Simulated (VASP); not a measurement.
# K2LiAlH6 (Fm-3m) in VASP: notebook

K2LiAlH6 is run at these levels: r2SCAN; tasks: relaxation of the atoms, single point.

Everything below comes from runs of VASP 6.6.1. Logs are shortened: lines on timing, memory, paths and dates and some standing lists are left out, and cuts for length are marked.

### 1 The cell of the first run

It takes space group Fm-3m (No. 225, cubic). Conventional cell: a = 7.928 Å, b = 7.928 Å, c = 7.928 Å, α = 90.00°, β = 90.00°, γ = 90.00°. K (site symmetry -43m) has 12 H at 2.81 Å and 4 Al at 3.43 Å and 4 Li at 3.43 Å within 3.7 Å. Within 2.9 Å of Li (site symmetry m-3m) lie 6 H at 2.17 Å. Within 2.4 Å of Al (site symmetry m-3m) lie 6 H at 1.80 Å. Within 2.4 Å of H (site symmetry 4mm) lie 1 Al at 1.80 Å and 1 Li at 2.17 Å.

### 2 Relaxation of the atoms, r2SCAN (12.46 Å³/atom)

POSCAR reads:

```
K2LiAlH6
1.0
    0.0000000000      3.9639385855      3.9639385855
    3.9639385855      0.0000000000      3.9639385855
    3.9639385855      3.9639385855      0.0000000000
K Li Al H
2 1 1 6
Direct
    0.7500000000      0.7500000000      0.7500000000
    0.2500000000      0.2500000000      0.2500000000
    0.5000000000      0.5000000000      0.5000000000
    0.0000000000      0.0000000000      0.0000000000
    0.7731652633      0.2268347367      0.2268347367
    0.7731652633      0.2268347367      0.7731652633
    0.2268347367      0.7731652633      0.7731652633
    0.2268347367      0.7731652633      0.2268347367
    0.2268347367      0.2268347367      0.7731652633
    0.7731652633      0.7731652633      0.2268347367
```

INCAR.step1 reads:

```
  ALGO = Normal
  EDIFF = 1E-4
  ENCUT = 520
  GGA = PE
  ISMEAR = 0
  LASPH = True
  LCHARG = False
  LREAL = False
  LWAVE = True
  NELM = 60
  PREC = Accurate
  SIGMA = 0.02
```

INCAR.step2 reads:

```
  ALGO = Normal
  EDIFF = 1E-6
  EDIFFG = -0.01
  ENCUT = 520
  IBRION = 2
  ISIF = 2
  ISMEAR = 0
  ISTART = 1
  LASPH = True
  LCHARG = False
  LMIXTAU = True
  LREAL = False
  LWAVE = False
  METAGGA = R2SCAN
  NELM = 60
  NSW = 50
  PREC = Accurate
  SIGMA = 0.02
```

KPOINTS reads:

```
k-points
0
Gamma
  6 6 6
```

Potentials or basis: VASP PAW PBE potentials, release 64 (K_sv, Li_sv, Al, H).

The run is started by

```console
> cat potpaw_PBE.64/K_sv/POTCAR potpaw_PBE.64/Li_sv/POTCAR potpaw_PBE.64/Al/POTCAR potpaw_PBE.64/H/POTCAR > POTCAR
> cp INCAR.step1 INCAR
> mpirun -np 1 vasp_std > vasp.out
> cp INCAR.step2 INCAR
> mpirun -np 1 vasp_std > vasp.out
```

OUTCAR:

```text
EDIFF = 1E-6
   EDIFFG = -0.01
   ENCUT = 520
   IBRION = 2
   ISIF = 2
   ISMEAR = 0
   ISTART = 1
   LASPH = True
   LREAL = False
   METAGGA = R2SCAN
   NELM = 60
   NSW = 50
   PREC = Accurate

 ion  position               nearest neighbor table
   1  0.750  0.750  0.750-   4 3.43   4 3.43   4 3.43   4 3.43
   2  0.250  0.250  0.250-   4 3.43   4 3.43   4 3.43   4 3.43
   3  0.500  0.500  0.500-
   4  0.000  0.000  0.000-   5 1.80   6 1.80   7 1.80   8 1.80   9 1.80  10 1.80   1 3.43   2 3.43
                             1 3.43   1 3.43   1 3.43   2 3.43   2 3.43   2 3.43
   5  0.773  0.227  0.227-   4 1.80
   6  0.773  0.227  0.773-   4 1.80
   7  0.227  0.773  0.773-   4 1.80
   8  0.227  0.773  0.227-   4 1.80
   9  0.227  0.227  0.773-   4 1.80
  10  0.773  0.773  0.227-   4 1.80

  LATTYP: Found a face centered cubic cell.
 ALAT       =     7.9278771710

  Lattice vectors:

 A1 = (   0.0000000000,   3.9639385855,   3.9639385855)
 A2 = (   3.9639385855,   0.0000000000,   3.9639385855)
 A3 = (   3.9639385855,   3.9639385855,   0.0000000000)

Analysis of symmetry for initial positions (statically):
=====================================================================
 Subroutine PRICEL returns:
 Original cell was already a primitive cell.

 Routine SETGRP: Setting up the symmetry group for a
 face centered cubic supercell.

 Subroutine GETGRP returns: Found 48 space group operations
 (whereof 48 operations were pure point group operations)
 out of a pool of 48 trial point group operations.

The static configuration has the point symmetry O_h .

Analysis of symmetry for dynamics (positions and initial velocities):
=====================================================================
 Subroutine PRICEL returns:
 Original cell was already a primitive cell.

 Routine SETGRP: Setting up the symmetry group for a
 face centered cubic supercell.

 Subroutine GETGRP returns: Found 48 space group operations
 (whereof 48 operations were pure point group operations)
 out of a pool of 48 trial point group operations.

The dynamic configuration has the point symmetry O_h .

 Subroutine INISYM returns: Found 48 space group operations
 (whereof 48 operations are pure point group operations),
 and found     1 'primitive' translations

----------------------------------------------------------------------------------------

                                     Primitive cell

[... 86 lines left out ...]
   NGXF,Y,Z  is equivalent  to a cutoff of  24.91, 24.91, 24.91 a.u.
 SYSTEM =  unknown system
   PREC   = accura    normal or accurate (medium, high low for compatibility)
   ISTART =      1    job   : 0-new  1-cont  2-samecut
   ICHARG =      0    charge: 1-file 2-atom 10-const
   ISPIN  =      1    spin polarized calculation?
   LNONCOLLINEAR =      F non collinear calculations
   LSORBIT =      F    spin-orbit coupling
   LASPH  =      T    aspherical Exc in radial PAW
   ENCUT  =  520.0 eV  38.22 Ry    6.18 a.u.  10.42 10.42 10.42*2*pi/ulx,y,z
   NELM   =     60;   NELMIN=  2; NELMDL=  0     # of ELM steps
   EDIFF  = 0.1E-05   stopping-criterion for ELM
   LREAL  =      F    real-space projection
   EDIFFG = -.1E-01   stopping-criterion for IOM
   NSW    =     50    number of steps for IOM
   IBRION =      2    ionic relax: 0-MD 1-quasi-New 2-CG
   NFREE  =      1    steps in history (QN), initial steepest desc. (CG)
   ISIF   =      2    stress and relaxation
   ISYM   =      2    0-nonsym 1-usesym 2-fastsym
   POTIM  = 0.5000    time-step for ionic-motion
   TEBEG  =    0.0;   TEEND  =   0.0 temperature during run
   PSTRESS=    0.0 pullay stress
   NELECT =      30.0000    total number of electrons
   NUPDOWN=      -1.0000    fix difference up-down
   EMIN   =  10.00;   EMAX   =-10.00  energy-range for DOS
   EFERMI =   0.00;   METHOD = LEGACY
   ISMEAR =     0;   SIGMA  =   0.02  broadening in eV -4-tet -1-fermi 0-gaus
   EFERMI_NEDOS =   21; number of points for ismear=-14 and -15
   IALGO  =     38    algorithm
   IMIX   =      4    mixing-type and parameters
     AMIX     =   0.40;   BMIX     =  1.00
     AMIX_MAG =   1.60;   BMIX_MAG =  1.00
  volume/ion in A,a.u.               =      12.46        84.06
  Fermi-wavevector in a.u.,A,eV,Ry     =   1.018541  1.924763 14.115023  1.037425
  Thomas-Fermi vector in A             =   2.152004
   LORBIT       =      0    0 simple, 1 ext, 2 COOP (PROOUT), +10 PAW based schemes
   METAGGA = R2SCAN    functional components
   LHFCALC =     F    Hartree Fock is set to
   AEXX    =    0.0000 exact exchange contribution
   IVDW    =     0    specifies the selected vdW correction
   LEPSILON=     F    determine dielectric tensor
   LRPA    =     F    only Hartree local field effects (RPA)
 conjugate gradient relaxation of ions
 non-spin polarized calculation
 Gauss-broadening in eV      SIGMA  =   0.02
  energy-cutoff  :      520.00
  volume of cell :      124.57
 maximum number of plane-waves:      3383
 NGX is ok and might be reduce to    42
   NGX = 21   NGY = 21   NGZ = 21

--------------------------------------- Ionic step        1  -------------------------------------------

 number of electron      30.0000002 magnetization

 Free energy of the ion-electron system (eV)
  ---------------------------------------------------
  ext. energy  EPLUGINS =         0.00000000
  ---------------------------------------------------
  free energy    TOTEN  =       -45.48661806 eV

  energy without entropy =      -45.48661806  energy(sigma->0) =      -45.48661806

------------------------ aborting loop because EDIFF is reached ----------------------------------------

  FORCE on cell =-STRESS in cart. coord.  units (eV):
  Direction    XX          YY          ZZ          XY          YZ          ZX
  --------------------------------------------------------------------------------------
  -------------------------------------------------------------------------------------
  Total       -1.6191630     -1.6191630     -1.6191630      0.0000000     -0.0000000      0.0000000
  in kB      -20.8252587    -20.8252587    -20.8252587      0.0000000     -0.0000000      0.0000000
  external PRESSURE =     -20.8252587 kB  Pullay stress =       0.0000000 kB
[... 119 lines left out ...]
--------------------------------------- Ionic step        4  -------------------------------------------

 number of electron      30.0000002 magnetization

 Free energy of the ion-electron system (eV)
  ---------------------------------------------------
  ext. energy  EPLUGINS =         0.00000000
  ---------------------------------------------------
  free energy    TOTEN  =       -45.48947494 eV

  energy without entropy =      -45.48947494  energy(sigma->0) =      -45.48947494

 E-fermi :   0.0565     XC(G=0):  -8.6295

 val. band max:       -0.1448336580   @ k =   0.5000   0.5000   0.0000
 cond. band min:       2.8113508488   @ k =   0.0000   0.0000   0.0000
 fundamental gap:      2.9561845068
 Fermi energy:         0.0564617600

 k-point     1 :       0.0000    0.0000    0.0000
  band No.  band energies     occupation
      1     -47.0581      2.00000
      2     -30.4159      2.00000
      3     -30.3770      2.00000
      4     -13.2366      2.00000
      5     -13.2366      2.00000
      6     -13.2366      2.00000
[... 410 lines left out ...]
  FREE ENERGIE OF THE ION-ELECTRON SYSTEM (eV)
  ---------------------------------------------------
  free  energy   TOTEN  =       -45.4894749404 eV

  energy  without entropy=      -45.4894749404  energy(sigma->0) =      -45.48947494

 reached required accuracy - stopping structural energy minimisation
```

OSZICAR.step1:

```text
N       E                     dE             d eps       ncg     rms          rms(c)
DAV:   1     0.162756175705E+03    0.16276E+03   -0.13080E+04   672   0.127E+03
DAV:   2    -0.180194227895E+02   -0.18078E+03   -0.17443E+03   780   0.335E+02
DAV:   3    -0.321298746635E+02   -0.14110E+02   -0.14068E+02  1203   0.718E+01
DAV:   4    -0.328802788495E+02   -0.75040E+00   -0.74682E+00   967   0.152E+01
DAV:   5    -0.329437255344E+02   -0.63447E-01   -0.63443E-01  1008   0.301E+00    0.859E+00
DAV:   6    -0.312761532740E+02    0.16676E+01   -0.12782E+00   767   0.572E+00    0.516E+00
DAV:   7    -0.306942406969E+02    0.58191E+00   -0.19747E+00   767   0.614E+00    0.237E+00
DAV:   8    -0.307318930102E+02   -0.37652E-01   -0.26694E-01   915   0.313E+00    0.103E+00
DAV:   9    -0.307262138676E+02    0.56791E-02   -0.13881E-02  1078   0.760E-01    0.287E-01
DAV:  10    -0.307265788659E+02   -0.36500E-03   -0.16572E-03   869   0.192E-01    0.102E-01
DAV:  11    -0.307266971980E+02   -0.11833E-03   -0.31880E-04   738   0.115E-01    0.268E-02
DAV:  12    -0.307266989212E+02   -0.17231E-05   -0.40373E-05   549   0.459E-02
   1 F= -.30726699E+02 E0= -.30726699E+02  d E =-.636075E-49
```

Wall time 16 min (1 thread of Intel Xeon 8481C, shared host); peak memory 0.31 GiB.

What came out:

```yaml
Free_energy: -45.4895 eV
Energy_gained_by_relaxing: 0.3 meV/atom
Ionic_steps: 4
Band_gap_on_the_k_mesh: 2.96 eV (least direct gap 3.40 eV)
```

The path:
```tsv
step	energy change (eV)	largest force (eV/Å)	pressure (GPa)
1	0.0000	0.0868	-2.08
2	-0.0018	0.0540	-1.99
3	-0.0028	0.0106	-1.81
4	-0.0029	0.0004	-1.84
```

Final structure:
```yaml
crystal:
  lattice:
    - [0.00000, 3.96394, 3.96394]
    - [3.96394, 0.00000, 3.96394]
    - [3.96394, 3.96394, 0.00000]
  atoms:
    - { symbol: K, position: [0.75000, 0.75000, 0.75000] }
    - { symbol: K, position: [0.25000, 0.25000, 0.25000] }
    - { symbol: Li, position: [0.50000, 0.50000, 0.50000] }
    - { symbol: Al, position: [0.00000, 0.00000, 0.00000] }
    - { symbol: H, position: [0.77455, 0.22545, 0.22545] }
    - { symbol: H, position: [0.77455, 0.22545, 0.77455] }
    - { symbol: H, position: [0.22545, 0.77455, 0.77455] }
    - { symbol: H, position: [0.22545, 0.77455, 0.22545] }
    - { symbol: H, position: [0.22545, 0.22545, 0.77455] }
    - { symbol: H, position: [0.77455, 0.77455, 0.22545] }
```

Levels at points of the mesh, in eV from the valence-band top:
```csv
k point,band 13,band 14,band 15,band 16,band 17,band 18
"(0.00, 0.00, 0.00)",-2.72,-0.44,-0.44,2.96,5.97,5.97
"(0.50, 0.00, 0.00)",-2.28,-1.00,-1.00,3.85,4.84,6.75
"(0.50, 0.50, 0.00)",-2.55,-1.94,0.00,4.36,5.67,5.67
```

Caveat: the cutoff is under 1.25 times the usual one of these potentials, so pressure, stress and relaxed cells hold a basis-set (Pulay) error; the PAW data sets were made with another functional, which shifts forces and pressure a little.

### 3 Single point, r2SCAN (12.10 Å³/atom)

This run uses another cell than the first one, of 12.10 Å³/atom.

POSCAR: that of step 2 with these lines changed.

```diff
@@ -2,5 +2,5 @@
 1.0
-    0.0000000000      3.9639385855      3.9639385855
-    3.9639385855      0.0000000000      3.9639385855
-    3.9639385855      3.9639385855      0.0000000000
+    0.0000000000      3.9261844954      3.9261844954
+    3.9261844954      0.0000000000      3.9261844954
+    3.9261844954      3.9261844954      0.0000000000
 K Li Al H
```

INCAR.step1 reads:

```
SYSTEM = K2LiAlH6
PREC = Accurate ; ENCUT = 520
ISMEAR = 0 ; SIGMA = 0.02
LREAL = .FALSE. ; LASPH = .TRUE.
NELM = 100 ; NBANDS = 26
GGA = PE ; ALGO = Normal
EDIFF = 1E-4 ; LWAVE = .TRUE.
LCHARG = .FALSE.
```

INCAR.step2 reads:

```
SYSTEM = K2LiAlH6
PREC = Accurate ; ENCUT = 520
EDIFF = 1E-6 ; ISMEAR = 0
SIGMA = 0.02 ; LREAL = .FALSE.
LASPH = .TRUE. ; NELM = 100
ALGO = Normal ; ISIF = 2
LWAVE = .FALSE. ; LCHARG = .FALSE.
METAGGA = R2SCAN ; LMIXTAU = .TRUE.
NBANDS = 26 ; ISTART = 1
```

KPOINTS reads:

```
Automatic mesh
0
G
  6 6 6
  0 0 0
```

Potentials or basis: VASP PAW PBE potentials, release 64 (K_sv, Li_sv, Al, H).

The run is started by

```console
> cat potpaw_PBE.64/K_sv/POTCAR potpaw_PBE.64/Li_sv/POTCAR potpaw_PBE.64/Al/POTCAR potpaw_PBE.64/H/POTCAR > POTCAR
> cp INCAR.step1 INCAR
> mpirun -np 1 vasp_std > vasp.out
> cp INCAR.step2 INCAR
> mpirun -np 1 vasp_std > vasp.out
```

Run time: 5.8 min. Hardware: 1 thread of Intel Xeon (Emerald Rapids), shared host; peak memory 0.32 GiB.

The run converged. Its results:

| Item | Value |
| --- | --- |
| Free energy | -45.5184 eV |
| Largest force | 0.004 eV/Å |
| Band gap on the k mesh | 3.05 eV (least direct gap 3.51 eV) |

Forces in eV/Å, atoms in the order of the input:
```
K    0.000  0.000  0.000
K    0.000  0.000  0.000
Li   0.000  0.000  0.000
Al   0.000  0.000  0.000
H   -0.004  0.000  0.000
H    0.000  0.004  0.000
H    0.004  0.000  0.000
H    0.000 -0.004  0.000
H    0.000  0.000 -0.004
H    0.000  0.000  0.004
```

Levels at points of the mesh, in eV from the valence-band top:
```csv
k point,band 11,band 12,band 13,band 14,band 15,band 16,band 17,band 18,band 19,band 20
"(0.00, 0.00, 0.00)",-2.77,-2.77,-2.77,-0.46,-0.46,3.05,6.05,6.05,6.05,6.62
"(0.50, 0.00, 0.00)",-3.59,-2.29,-2.29,-1.05,-1.05,3.90,4.89,6.80,6.80,7.37
"(0.50, 0.50, 0.00)",-3.33,-2.57,-2.57,-2.00,0.00,4.38,5.70,5.70,6.54,7.17
```

Caveat: the cutoff is under 1.25 times the usual one of these potentials, so pressure, stress and relaxed cells hold a basis-set (Pulay) error; the PAW data sets were made with another functional, which shifts forces and pressure a little. A k mesh can miss the band edges.

### 4 Relaxation of the atoms, r2SCAN (10.34 Å³/atom)

This run uses another cell than the first one, of 10.34 Å³/atom.

POSCAR reads:

```
K2LiAlH6
1.0
    0.0000000000      3.7255110200      3.7255110200
    3.7255110200      0.0000000000      3.7255110200
    3.7255110200      3.7255110200      0.0000000000
K Li Al H
2 1 1 6
Direct
    0.7500000000      0.7500000000      0.7500000000
    0.2500000000      0.2500000000      0.2500000000
    0.5000000000      0.5000000000      0.5000000000
    0.0000000000      0.0000000000      0.0000000000
    0.7676909958      0.2323090042      0.2323090042
    0.7676909958      0.2323090042      0.7676909958
    0.2323090042      0.7676909958      0.7676909958
    0.2323090042      0.7676909958      0.2323090042
    0.2323090042      0.2323090042      0.7676909958
    0.7676909958      0.7676909958      0.2323090042
```

INCAR.step1 reads:

```
SYSTEM = K2LiAlH6
PREC = Accurate
ENCUT = 520
ISMEAR = 0
SIGMA = 0.02
LREAL = .FALSE.
LASPH = .TRUE.
NELM = 100
GGA = PE
ALGO = Normal
EDIFF = 1E-4
LWAVE = .TRUE.
LCHARG = .FALSE.
```

INCAR.step2 reads:

```
SYSTEM = K2LiAlH6
PREC = Accurate
ENCUT = 520
EDIFF = 1E-6
ISMEAR = 0
SIGMA = 0.02
LREAL = .FALSE.
LASPH = .TRUE.
NELM = 100
ALGO = Normal
ISIF = 2
LWAVE = .FALSE.
LCHARG = .FALSE.
METAGGA = R2SCAN
LMIXTAU = .TRUE.
IBRION = 2
NSW = 50
EDIFFG = -0.01
ISTART = 1
```

KPOINTS reads:

```
regular mesh
0
G
  6 6 6
  0 0 0
```

The run is started by

```console
> cat potpaw_PBE.64/K_sv/POTCAR potpaw_PBE.64/Li_sv/POTCAR potpaw_PBE.64/Al/POTCAR potpaw_PBE.64/H/POTCAR > POTCAR
> cp INCAR.step1 INCAR
> mpirun -np 1 vasp_std > vasp.out
> cp INCAR.step2 INCAR
> mpirun -np 1 vasp_std > vasp.out
```

Run time: 4.1 min. Hardware: 1 thread of Intel Xeon Platinum 8559C (Emerald Rapids), shared host; peak memory 0.29 GiB.

It converged, with:

| Item | Value |
| --- | --- |
| Free energy | -45.3147 eV |
| Energy gained by relaxing | 0.3 meV/atom |
| Ionic steps | 3 |
| Band gap on the k mesh | 3.57 eV (least direct gap 4.18 eV) |

Step by step:
```csv
step,energy change (eV),largest force (eV/Å),pressure (GPa)
1,0.0000,0.0969,5.48
2,-0.0021,0.0496,5.35
3,-0.0028,0.0006,5.20
```

Final structure:
```
K Li Al H
1.0
     0.00000    3.72551    3.72551
     3.72551    0.00000    3.72551
     3.72551    3.72551    0.00000
K Li Al H
2 1 1 6
Direct
  0.75000 0.75000 0.75000
  0.25000 0.25000 0.25000
  0.50000 0.50000 0.50000
  0.00000 0.00000 0.00000
  0.76640 0.23360 0.23360
  0.76640 0.23360 0.76640
  0.23360 0.76640 0.76640
  0.23360 0.76640 0.23360
  0.23360 0.23360 0.76640
  0.76640 0.76640 0.23360
```

Levels at points of the mesh, in eV from the valence-band top:
```
           k point  band 11  band 12  band 13  band 14  band 15  band 16  band 17  band 18  band 19  band 20
(0.00, 0.00, 0.00)    -3.08    -3.08    -3.08    -0.61    -0.61     3.57     6.51     6.51     6.51     7.23
(0.50, 0.00, 0.00)    -3.88    -2.39    -2.39    -1.29    -1.29     4.20     5.18     7.05     7.05     7.63
(0.50, 0.50, 0.00)    -3.67    -2.65    -2.65    -2.35     0.00     4.50     5.85     5.85     6.55     7.77
```

Caveat: the cutoff is under 1.25 times the usual one of these potentials, so pressure, stress and relaxed cells hold a basis-set (Pulay) error; the PAW data sets were made with another functional, which shifts forces and pressure a little.

[end of part 1 of 3]
